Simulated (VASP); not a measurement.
# Gap of BiBrO, level by level, part 3 of 6

Aim: the band gap of BiBrO at many levels of theory on one cell, with the cost of each. LASPH is on for some levels and off for others; the table marks which. The start is a cell from a database of measured crystal structures.

VASP 6.6.1, plane waves and PAW; the level of theory is named at each step.

So far, least gap on mesh and path (eV): step 2 (bands, level LDA, k 4×4×2) 2.02; step 3 (bands, level PBEsol, k 4×4×2) 2.06; step 4 (bands, level r2SCAN, k 4×4×2) 2.54.

The database entry behind the starting cell differs from later determinations by our own check (0.1 to 0.3 % short, probably kX units), so it need not match the best structure at ambient conditions.

## Step 5: Bands with TB-mBJ, k 4×4×2

This step: TB-mBJ; plane waves and PAW (Bi_d, Br, O) (VASP 6.6.1).

TB-mBJ is a local potential fitted to gaps: it costs far less than a hybrid but gives no energy.

File INCAR:

```
SYSTEM = BiBrO
PREC = Accurate
ENCUT = 520
EDIFF = 1E-06
NELM = 150
ISMEAR = 0
SIGMA = 0.02
LREAL = .FALSE.
ALGO = Normal
METAGGA = MBJ
LASPH = .TRUE.
NBANDS = 44
LORBIT = 11
LWAVE = .FALSE.
LCHARG = .FALSE.
KPAR = 4
NCORE = 2
```

File POSCAR:

```
BiBrO
1.0
    3.9160000000      0.0000000000      0.0000000000
    0.0000000000      3.9160000000      0.0000000000
    0.0000000000      0.0000000000      8.0770000000
Bi Br O
2 2 2
Direct
    0.0000000000      0.5000000000      0.1540000000
    0.5000000000      0.0000000000      0.8460000000
    0.0000000000      0.5000000000      0.6530000000
    0.5000000000      0.0000000000      0.3470000000
    0.0000000000      0.0000000000      0.0000000000
    0.5000000000      0.5000000000      0.0000000000
```

File KPOINTS:

```
Automatic mesh
0
Gamma
4 4 2
0 0 0
```

File KPOINTS_OPT:

```
Line mode
16
Line-mode
Reciprocal
  0.00000000   0.00000000   0.00000000 GAMMA
  0.00000000   0.50000000   0.00000000 X

  0.00000000   0.50000000   0.00000000 X
  0.50000000   0.50000000   0.00000000 M

  0.50000000   0.50000000   0.00000000 M
  0.00000000   0.00000000   0.00000000 GAMMA

  0.00000000   0.00000000   0.00000000 GAMMA
  0.00000000   0.00000000   0.50000000 Z

  0.00000000   0.00000000   0.50000000 Z
  0.00000000   0.50000000   0.50000000 R

  0.00000000   0.50000000   0.50000000 R
  0.50000000   0.50000000   0.50000000 A

  0.50000000   0.50000000   0.50000000 A
  0.00000000   0.00000000   0.50000000 Z

  0.00000000   0.50000000   0.00000000 X
  0.00000000   0.50000000   0.50000000 R

  0.50000000   0.50000000   0.00000000 M
  0.50000000   0.50000000   0.50000000 A
```

PAW data sets: Bi_d, Br and O (PBE family, release 64).

Command:

```console
$ mpirun -np 8 vasp_std
```

Numbers of over 12 decimals in the logs are rounded to 6 here.

Output:

```text
[... set-up lines as in an earlier step ...]
 entering main loop
       N       E                     dE             d eps       ncg     rms          rms(c)
DAV:   1     0.331002205841E+04    0.33100E+04   -0.26282E+04  1056   0.141E+03
DAV:   2     0.274839000123E+04   -0.56163E+03   -0.53022E+03  1072   0.398E+02
DAV:   3     0.266154465139E+04   -0.86845E+02   -0.83540E+02  1216   0.158E+02
DAV:   4     0.265707953328E+04   -0.44651E+01   -0.44341E+01  1320   0.373E+01
[...]
DAV:   8     0.265807067706E+04   -0.47385E+00   -0.53327E+00  1104   0.100E+01    0.155E+01
DAV:   9     0.266140946016E+04    0.33388E+01   -0.72605E+00  1196   0.155E+01    0.156E+01
DAV:  10     0.266121809625E+04   -0.19136E+00   -0.27488E+00  1156   0.940E+00    0.195E+01
[... 130 further cycles ...]
DAV: 141     0.268322041069E+04   -0.60133E+01   -0.88550E+01  1132   0.655E+01    0.169E+02
DAV: 142     0.268408519517E+04    0.86478E+00   -0.50308E+01  1144   0.654E+01    0.174E+02
DAV: 143     0.268021602777E+04   -0.38692E+01   -0.91726E+01  1308   0.628E+01    0.209E+02
DAV: 144     0.267663464237E+04   -0.35814E+01   -0.49289E+01  1260   0.707E+01    0.248E+02
[...]
DAV: 148     0.267626115035E+04    0.27095E+02   -0.86231E+02  1468   0.428E+02    0.162E+02
DAV: 149     0.266061505298E+04   -0.15646E+02   -0.84338E+02  1360   0.167E+02    0.187E+02
DAV: 150     0.266266641435E+04    0.20514E+01   -0.40774E+02  1276   0.199E+02
 -----------------------------------------------------------------------------
|                                                                             |
|           W    W    AA    RRRRR   N    N  II  N    N   GGGG   !!!           |
|           W    W   A  A   R    R  NN   N  II  NN   N  G    G  !!!           |
|           W    W  A    A  R    R  N N  N  II  N N  N  G       !!!           |
|           W WW W  AAAAAA  RRRRR   N  N N  II  N  N N  G  GGG   !            |
|           WW  WW  A    A  R   R   N   NN  II  N   NN  G    G                |
|           W    W  A    A  R    R  N    N  II  N    N   GGGG   !!!           |
|                                                                             |
|     The electronic self-consistency was not achieved in the given           |
|     number of steps (NELM). The forces and other quantities evaluated       |
|     might not be reliable so examine the results carefully. If you find     |
|     spurious results, we suggest increasing NELM, if you were close to      |
|     convergence or switching to a different ALGO or adjusting the           |
|     density mixing parameters otherwise.                                    |
|                                                                             |
 -----------------------------------------------------------------------------

   1 F= 0.26626664E+04 E0= 0.26626664E+04  d E =-.342627E-12
 Start KPOINTS_OPT (optional k-point list driver)
k-point batch [1-12\144]
       N       E                     dE             ncg
DAV:   1     0.562232785702E+04   -0.64413E+03     1056
DAV:   2    -0.277320102009E+04   -0.83955E+04     1216
DAV:   3    -0.430839542909E+04   -0.15352E+04     1380
DAV:   4    -0.442095543455E+04   -0.11256E+03     1456
[...]
DAV:  10    -0.447980244095E+04   -0.14899E-03     1316
DAV:  11    -0.447980244407E+04   -0.31182E-05     1140
DAV:  12    -0.447980244428E+04   -0.20575E-06     1164
[...]
k-point batch [133-144\144]
       N       E                     dE             ncg
DAV:   1     0.533583216170E+04   -0.18610E+05     1056
DAV:   2    -0.284721981040E+04   -0.81831E+04     1192
DAV:   3    -0.433101617005E+04   -0.14838E+04     1336
DAV:   4    -0.444597077226E+04   -0.11495E+03     1600
[...]
DAV:  10    -0.450694118538E+04   -0.43436E-04     1424
DAV:  11    -0.450694118639E+04   -0.10162E-05     1152
DAV:  12    -0.450694118651E+04   -0.11690E-06     1216
```

The job ended after 4.6 min (8 MPI ranks of Intel Xeon Platinum 8259CL at 2.50GHz (Skylake/Cascade Lake), shared host; peak memory 1.7 GiB).

From OUTCAR (step 5):

```text
 k-point     1 :       0.0000    0.0000    0.0000
  band No.  band energies     occupation
    ...
     24       4.1869      2.00000
     25       4.3160      2.00000
     26       4.3310      2.00000
     27       7.4131      2.00000
     28       7.9514      2.00000
     29      11.7896      0.00000
     30      17.8201      0.00000
     31      17.8757      0.00000
     32      18.8367      0.00000
     33      19.4230      0.00000
    ...

  Total      -53.4873302    -53.4873302    -32.9401470      0.0000000      0.0000000      0.0000000
  in kB     -691.8724762   -691.8724762   -426.0893374      0.0000000      0.0000000      0.0000000
  external PRESSURE =    -603.2780966 kB  Pullay stress =       0.0000000 kB

 POSITION                                       TOTAL-FORCE (eV/Angst)
 -----------------------------------------------------------------------------------
      0.00000      1.95800      1.24386         0.000000      0.000000    -10.710808
      1.95800      0.00000      6.83314         0.000000     -0.000000     10.710808
      0.00000      1.95800      5.27428         0.000000     -0.000000     24.713227
      1.95800      0.00000      2.80272         0.000000      0.000000    -24.713227
      0.00000      0.00000      0.00000         0.000000     -0.000000      0.000000
      1.95800      1.95800      0.00000         0.000000      0.000000      0.000000
 -----------------------------------------------------------------------------------
    total drift:                                0.000000      0.000000      0.000000

  FREE ENERGIE OF THE ION-ELECTRON SYSTEM (eV)
  ---------------------------------------------------
  free  energy   TOTEN  =      2662.6664143529 eV

  energy  without entropy=     2662.6664143529  energy(sigma->0) =     2662.66641435

[... 9 parts as in an earlier step ...]

[... 10 further parts left out ...]
[key lines of the parts left out:]
E-fermi :   9.6537
```

EDIFF was not reached within NELM cycles, so the run counts as unconverged.

## Step 6: Bands with AM05, k 4×4×2

This step: AM05; plane waves and PAW (Bi_d, Br, O) (VASP 6.6.1).

AM05 is built from the electron gas and the surface model, and does well on lattice constants.

INCAR: that of step 5 with these lines changed.

```diff
@@ -4,3 +4,3 @@
 EDIFF = 1E-06
-NELM = 150
+NELM = 100
 ISMEAR = 0
@@ -9,4 +9,3 @@
 ALGO = Normal
-METAGGA = MBJ
-LASPH = .TRUE.
+GGA = AM
 NBANDS = 44
```

POSCAR is that of step 5.

KPOINTS is that of step 5.

KPOINTS_OPT is that of step 5.

Command:

```console
$ mpirun -np 8 vasp_std
```

Output:

```text
[... set-up lines as in an earlier step ...]
 entering main loop
       N       E                     dE             d eps       ncg     rms          rms(c)
DAV:   1     0.623970568596E+03    0.62397E+03   -0.26407E+04  1056   0.142E+03
DAV:   2     0.599325376872E+02   -0.56404E+03   -0.53223E+03  1064   0.400E+02
DAV:   3    -0.275985168487E+02   -0.87531E+02   -0.84500E+02  1208   0.160E+02
DAV:   4    -0.319381655852E+02   -0.43396E+01   -0.43081E+01  1296   0.371E+01
[...]
DAV:  12    -0.282951207468E+02   -0.10990E-04   -0.13559E-04  1212   0.691E-02    0.114E-02
DAV:  13    -0.282951223163E+02   -0.15695E-05   -0.23263E-05  1412   0.249E-02    0.543E-03
DAV:  14    -0.282951220354E+02    0.28087E-06   -0.12180E-06   840   0.669E-03
   1 F= -.28295122E+02 E0= -.28295122E+02  d E =-.654049E-15
 Start KPOINTS_OPT (optional k-point list driver)
k-point batch [1-12\144]
       N       E                     dE             ncg
DAV:   1     0.292647642569E+04   -0.33400E+04     1056
DAV:   2    -0.379128500921E+04   -0.67178E+04     1088
DAV:   3    -0.485785340384E+04   -0.10666E+04     1252
DAV:   4    -0.491217272510E+04   -0.54319E+02     1248
DAV:   5    -0.491378597831E+04   -0.16133E+01     1364
DAV:   6    -0.491383898766E+04   -0.53009E-01     1416
DAV:   7    -0.491384083462E+04   -0.18470E-02     1452
DAV:   8    -0.491384085008E+04   -0.15463E-04     1376
DAV:   9    -0.491384085027E+04   -0.19416E-06      836
[...]
k-point batch [133-144\144]
       N       E                     dE             ncg
DAV:   1     0.253050796821E+04   -0.21415E+05     1056
DAV:   2    -0.405993236799E+04   -0.65904E+04     1080
DAV:   3    -0.501829993961E+04   -0.95837E+03     1280
DAV:   4    -0.506030790494E+04   -0.42008E+02     1240
DAV:   5    -0.506169567060E+04   -0.13878E+01     1544
DAV:   6    -0.506171636298E+04   -0.20692E-01     1372
DAV:   7    -0.506171689911E+04   -0.53613E-03     1560
DAV:   8    -0.506171690706E+04   -0.79453E-05     1332
DAV:   9    -0.506171690720E+04   -0.14505E-06      880
```

The job ended after 65 s (8 MPI ranks; peak memory 1.6 GiB; 7.6 min of CPU time).

OUTCAR, selected parts (step 6):

```text
  Total        0.4310586      0.4310586      0.7696738      0.0000000      0.0000000      0.0000000
  in kB        5.5758541      5.5758541      9.9559301      0.0000000      0.0000000      0.0000000
  external PRESSURE =       7.0358794 kB  Pullay stress =       0.0000000 kB

 POSITION                                       TOTAL-FORCE (eV/Angst)
 -----------------------------------------------------------------------------------
      0.00000      1.95800      1.24386         0.000000     -0.000000      0.166731
      1.95800      0.00000      6.83314        -0.000000     -0.000000     -0.166731
      0.00000      1.95800      5.27428         0.000000      0.000000      0.163546
      1.95800      0.00000      2.80272         0.000000     -0.000000     -0.163546
      0.00000      0.00000      0.00000         0.000000     -0.000000      0.000000
      1.95800      1.95800      0.00000         0.000000      0.000000      0.000000
 -----------------------------------------------------------------------------------
    total drift:                                0.000000      0.000000      0.000000

  FREE ENERGIE OF THE ION-ELECTRON SYSTEM (eV)
  ---------------------------------------------------
  free  energy   TOTEN  =       -28.2951220354 eV

  energy  without entropy=      -28.2951220354  energy(sigma->0) =      -28.29512204

[... 2 parts as in an earlier step ...]

[... 1 further part left out ...]
[key lines of the parts left out:]
E-fermi :   4.2000
```

Electronic bands along the path, in eV, zero at the valence-band top; v1 is the highest filled band, c1 the lowest empty one:

| point | v4 | v3 | v2 | v1 | c1 | c2 | c3 | c4 |
| --- | --- | --- | --- | --- | --- | --- | --- | --- |
| Γ | -1.07 | -0.81 | -0.81 | -0.73 | 2.31 | 3.23 | 4.90 | 4.90 |
| 0.47 of the way | -0.67 | -0.58 | -0.36 | -0.21 | 3.76 | 4.04 | 4.20 | 4.69 |
| X | -0.57 | -0.57 | -0.16 | -0.16 | 4.31 | 4.31 | 4.85 | 4.85 |
| 0.47 of the way | -0.98 | -0.98 | -0.94 | -0.94 | 4.03 | 4.03 | 4.90 | 4.90 |
| M | -1.05 | -1.05 | -0.81 | -0.81 | 3.31 | 3.31 | 5.08 | 5.08 |
| 0.53 of the way | -0.87 | -0.49 | -0.34 | -0.27 | 3.41 | 4.43 | 4.67 | 4.99 |
| Γ | -1.07 | -0.81 | -0.81 | -0.73 | 2.31 | 3.23 | 4.90 | 4.90 |
| 0.47 of the way | -1.07 | -0.64 | -0.64 | -0.48 | 2.20 | 2.91 | 4.82 | 4.82 |
| Z | -0.96 | -0.50 | -0.50 | -0.19 | 2.13 | 2.45 | 4.73 | 4.73 |
| 0.47 of the way | -0.98 | -0.50 | -0.45 | -0.29 | 3.52 | 3.81 | 4.75 | 4.79 |
| R | -0.58 | -0.58 | -0.12 | -0.12 | 4.13 | 4.13 | 4.89 | 4.89 |
| 0.47 of the way | -1.04 | -1.04 | -0.47 | -0.47 | 3.61 | 3.61 | 5.31 | 5.31 |
| A | -1.15 | -1.15 | -1.05 | -1.05 | 3.98 | 3.98 | 5.30 | 5.30 |
| 0.47 of the way | -1.24 | -1.14 | -0.43 | -0.26 | 2.99 | 4.39 | 5.08 | 5.21 |
| Z | -0.96 | -0.50 | -0.50 | -0.19 | 2.13 | 2.45 | 4.73 | 4.73 |
| jump to X | -0.57 | -0.57 | -0.16 | -0.16 | 4.31 | 4.31 | 4.85 | 4.85 |
| 0.53 of the way | -0.58 | -0.58 | -0.14 | -0.14 | 4.21 | 4.21 | 4.87 | 4.87 |
| R | -0.58 | -0.58 | -0.12 | -0.12 | 4.13 | 4.13 | 4.89 | 4.89 |
| jump to M | -1.05 | -1.05 | -0.81 | -0.81 | 3.31 | 3.31 | 5.08 | 5.08 |
| 0.47 of the way | -1.05 | -1.05 | -0.96 | -0.96 | 3.58 | 3.58 | 5.18 | 5.18 |
| A | -1.15 | -1.15 | -1.05 | -1.05 | 3.98 | 3.98 | 5.30 | 5.30 |

Of the projections kept (Bi, Br, O), the largest for each band there; the rest of the weight can lie on other orbitals:

| point | v4 | v3 | v2 | v1 | c1 | c2 | c3 | c4 |
| --- | --- | --- | --- | --- | --- | --- | --- | --- |
| Γ | Br 0.90 | Br 0.83 | Br 0.83 | Br 0.79 | Bi 0.78 | Bi 0.66 | Bi 0.71 | Bi 0.71 |
| X | Br 0.98 | Br 0.98 | Br 0.50 | Br 0.50 | Bi 0.52 | Bi 0.52 | Bi 0.76 | Bi 0.76 |
| M | O 0.98 | O 0.98 | Br 0.83 | Br 0.83 | Bi 0.66 | Bi 0.66 | Bi 0.64 | Bi 0.64 |
| Γ | Br 0.90 | Br 0.83 | Br 0.83 | Br 0.79 | Bi 0.78 | Bi 0.66 | Bi 0.71 | Bi 0.71 |
| Z | O 0.70 | Br 0.90 | Br 0.90 | Br 0.87 | Bi 0.76 | Bi 0.85 | Bi 0.75 | Bi 0.75 |
| R | Br 0.98 | Br 0.98 | Br 0.57 | Br 0.57 | Bi 0.55 | Bi 0.55 | Bi 0.75 | Bi 0.75 |

The gap is 2.13 eV, indirect. Against LDA that is +0.11 eV; the cost is about the same.

## Step 7: Bands with LAK, k 4×4×2

This step: LAK; plane waves and PAW (Bi_d, Br, O) (VASP 6.6.1).

LAK is a meta-GGA built to open gaps without exact exchange.

INCAR: that of step 6 with these lines changed.

```diff
@@ -9,3 +9,4 @@
 ALGO = Normal
-GGA = AM
+METAGGA = LAK
+LASPH = .TRUE.
 NBANDS = 44
```

POSCAR is that of step 6.

KPOINTS is that of step 6.

KPOINTS_OPT is that of step 6.

Command:

```console
$ mpirun -np 8 vasp_std
```

Output:

```text
[... set-up lines as in an earlier step ...]
 entering main loop
       N       E                     dE             d eps       ncg     rms          rms(c)
DAV:   1     0.764051682491E+03    0.76405E+03   -0.26237E+04  1056   0.141E+03
DAV:   2     0.185245441953E+03   -0.57881E+03   -0.54459E+03  1088   0.402E+02
DAV:   3     0.100089611095E+03   -0.85156E+02   -0.82080E+02  1204   0.159E+02
DAV:   4     0.958798218957E+02   -0.42098E+01   -0.41772E+01  1304   0.366E+01
[...]
DAV:  15     0.125392316631E+03    0.71412E-05   -0.54951E-05  1272   0.478E-02    0.880E-03
DAV:  16     0.125392318826E+03    0.21950E-05   -0.58669E-06  1180   0.151E-02    0.472E-03
DAV:  17     0.125392319427E+03    0.60155E-06   -0.51396E-07   604   0.415E-03
   1 F= 0.12539232E+03 E0= 0.12539232E+03  d E =-.835650E-52
 Start KPOINTS_OPT (optional k-point list driver)
k-point batch [1-12\144]
       N       E                     dE             ncg
DAV:   1     0.295338613352E+04   -0.33131E+04     1056
DAV:   2    -0.413642410989E+04   -0.70898E+04     1088
DAV:   3    -0.524304294330E+04   -0.11066E+04     1232
DAV:   4    -0.529683106424E+04   -0.53788E+02     1272
DAV:   5    -0.529850043278E+04   -0.16694E+01     1388
DAV:   6    -0.529855382483E+04   -0.53392E-01     1448
DAV:   7    -0.529855465621E+04   -0.83138E-03     1396
DAV:   8    -0.529855467206E+04   -0.15854E-04     1408
DAV:   9    -0.529855467224E+04   -0.17917E-06      828
[...]
k-point batch [133-144\144]
       N       E                     dE             ncg
DAV:   1     0.253709797501E+04   -0.21409E+05     1056
DAV:   2    -0.440021050599E+04   -0.69373E+04     1072
DAV:   3    -0.539870716710E+04   -0.99850E+03     1252
DAV:   4    -0.544115368047E+04   -0.42447E+02     1256
DAV:   5    -0.544261142106E+04   -0.14577E+01     1528
DAV:   6    -0.544263349045E+04   -0.22069E-01     1400
DAV:   7    -0.544263405148E+04   -0.56103E-03     1544
DAV:   8    -0.544263406028E+04   -0.87967E-05     1392
DAV:   9    -0.544263406045E+04   -0.17401E-06      856
```

Elapsed: 3.1 min, on 8 MPI ranks; peak memory 1.7 GiB.

From OUTCAR (step 7):

```text
  Total        4.7181129      4.7181129      3.8040502      0.0000000      0.0000000      0.0000000
  in kB       61.0300133     61.0300133     49.2063753      0.0000000      0.0000000      0.0000000
  external PRESSURE =      57.0888007 kB  Pullay stress =       0.0000000 kB

 POSITION                                       TOTAL-FORCE (eV/Angst)
 -----------------------------------------------------------------------------------
      0.00000      1.95800      1.24386         0.000000     -0.000000      0.423733
      1.95800      0.00000      6.83314        -0.000000      0.000000     -0.423733
      0.00000      1.95800      5.27428         0.000000      0.000000     -0.149241
      1.95800      0.00000      2.80272         0.000000      0.000000      0.149241
      0.00000      0.00000      0.00000         0.000000     -0.000000      0.000000
      1.95800      1.95800      0.00000         0.000000      0.000000      0.000000
 -----------------------------------------------------------------------------------
    total drift:                                0.000000      0.000000      0.000000

  FREE ENERGIE OF THE ION-ELECTRON SYSTEM (eV)
  ---------------------------------------------------
  free  energy   TOTEN  =       125.3923194275 eV

  energy  without entropy=      125.3923194275  energy(sigma->0) =      125.39231943

[... 2 parts as in an earlier step ...]

[... 1 further part left out ...]
[key lines of the parts left out:]
E-fermi :   4.2570
```

At this level the cell is under a pressure of 5.7 GPa, so at these settings it is away from equilibrium.

Electronic bands along the path, in eV, zero at the valence-band top; v1 is the highest filled band, c1 the lowest empty one:

| point | v4 | v3 | v2 | v1 | c1 | c2 | c3 | c4 |
| --- | --- | --- | --- | --- | --- | --- | --- | --- |
| Γ | -1.14 | -0.84 | -0.84 | -0.66 | 3.08 | 3.92 | 5.67 | 5.67 |
| 0.47 of the way | -0.71 | -0.57 | -0.41 | -0.23 | 4.50 | 4.76 | 4.99 | 5.45 |
| X | -0.64 | -0.64 | -0.16 | -0.16 | 5.12 | 5.12 | 5.59 | 5.59 |
| 0.47 of the way | -1.05 | -1.05 | -0.96 | -0.96 | 4.74 | 4.74 | 5.67 | 5.67 |
| M | -1.15 | -1.15 | -0.88 | -0.88 | 4.05 | 4.05 | 5.84 | 5.84 |
| 0.53 of the way | -0.93 | -0.51 | -0.38 | -0.28 | 4.15 | 5.14 | 5.46 | 5.76 |
| Γ | -1.14 | -0.84 | -0.84 | -0.66 | 3.08 | 3.92 | 5.67 | 5.67 |
| 0.47 of the way | -1.08 | -0.69 | -0.69 | -0.45 | 2.95 | 3.65 | 5.59 | 5.59 |
| Z | -0.99 | -0.56 | -0.56 | -0.21 | 2.82 | 3.30 | 5.51 | 5.51 |
| 0.47 of the way | -1.01 | -0.53 | -0.52 | -0.27 | 4.18 | 4.58 | 5.51 | 5.57 |
| R | -0.65 | -0.65 | -0.13 | -0.13 | 4.96 | 4.96 | 5.63 | 5.63 |
| 0.47 of the way | -1.09 | -1.09 | -0.50 | -0.50 | 4.33 | 4.33 | 6.06 | 6.06 |
| A | -1.20 | -1.20 | -1.15 | -1.15 | 4.70 | 4.70 | 6.02 | 6.02 |
| 0.47 of the way | -1.27 | -1.13 | -0.45 | -0.30 | 3.72 | 5.12 | 5.83 | 5.97 |
| Z | -0.99 | -0.56 | -0.56 | -0.21 | 2.82 | 3.30 | 5.51 | 5.51 |
| jump to X | -0.64 | -0.64 | -0.16 | -0.16 | 5.12 | 5.12 | 5.59 | 5.59 |
| 0.53 of the way | -0.65 | -0.65 | -0.14 | -0.14 | 5.03 | 5.03 | 5.61 | 5.61 |
| R | -0.65 | -0.65 | -0.13 | -0.13 | 4.96 | 4.96 | 5.63 | 5.63 |
| jump to M | -1.15 | -1.15 | -0.88 | -0.88 | 4.05 | 4.05 | 5.84 | 5.84 |
| 0.47 of the way | -1.15 | -1.15 | -1.02 | -1.02 | 4.31 | 4.31 | 5.92 | 5.92 |
| A | -1.20 | -1.20 | -1.15 | -1.15 | 4.70 | 4.70 | 6.02 | 6.02 |

Of the projections kept (Bi, Br, O), the largest for each band there; the rest of the weight can lie on other orbitals:

| point | v4 | v3 | v2 | v1 | c1 | c2 | c3 | c4 |
| --- | --- | --- | --- | --- | --- | --- | --- | --- |
| Γ | Br 0.91 | Br 0.87 | Br 0.87 | Br 0.83 | Bi 0.80 | Bi 0.73 | Bi 0.74 | Bi 0.74 |
| X | Br 0.98 | Br 0.98 | Br 0.51 | Br 0.51 | Bi 0.56 | Bi 0.56 | Bi 0.78 | Bi 0.78 |
| M | O 0.98 | O 0.98 | Br 0.83 | Br 0.83 | Bi 0.69 | Bi 0.69 | Bi 0.65 | Bi 0.65 |
| Γ | Br 0.91 | Br 0.87 | Br 0.87 | Br 0.83 | Bi 0.80 | Bi 0.73 | Bi 0.74 | Bi 0.74 |
| Z | O 0.71 | Br 0.91 | Br 0.91 | Br 0.89 | Bi 0.79 | Bi 0.87 | Bi 0.78 | Bi 0.78 |
| R | Br 0.99 | Br 0.99 | Br 0.57 | Br 0.57 | Bi 0.59 | Bi 0.59 | Bi 0.77 | Bi 0.77 |

The gap is 2.82 eV, indirect. Against LDA that is +0.80 eV; this run took 2.8 times the core time.

(Part 3 of 6 ends here.)

[Lines on the potential files, build, host, timing and source positions are cut from VASP's logs without a mark.]

[Logs are printed without paths, hosts, clocks, repeated set-up lines and the standing remarks that a program may print on its own settings, such as how far it seeks lower states.]

[Hosts, paths, dates, database ids (printed as entryN), source tags and the programs' standing remarks are cut or masked in the printed files.]

[A measured line is paired with the nearest computed mode of its activity, which favours agreement.]

[In band tables of VASP the shares of atoms and orbitals are scaled to a sum of 1 inside the atoms' spheres.]
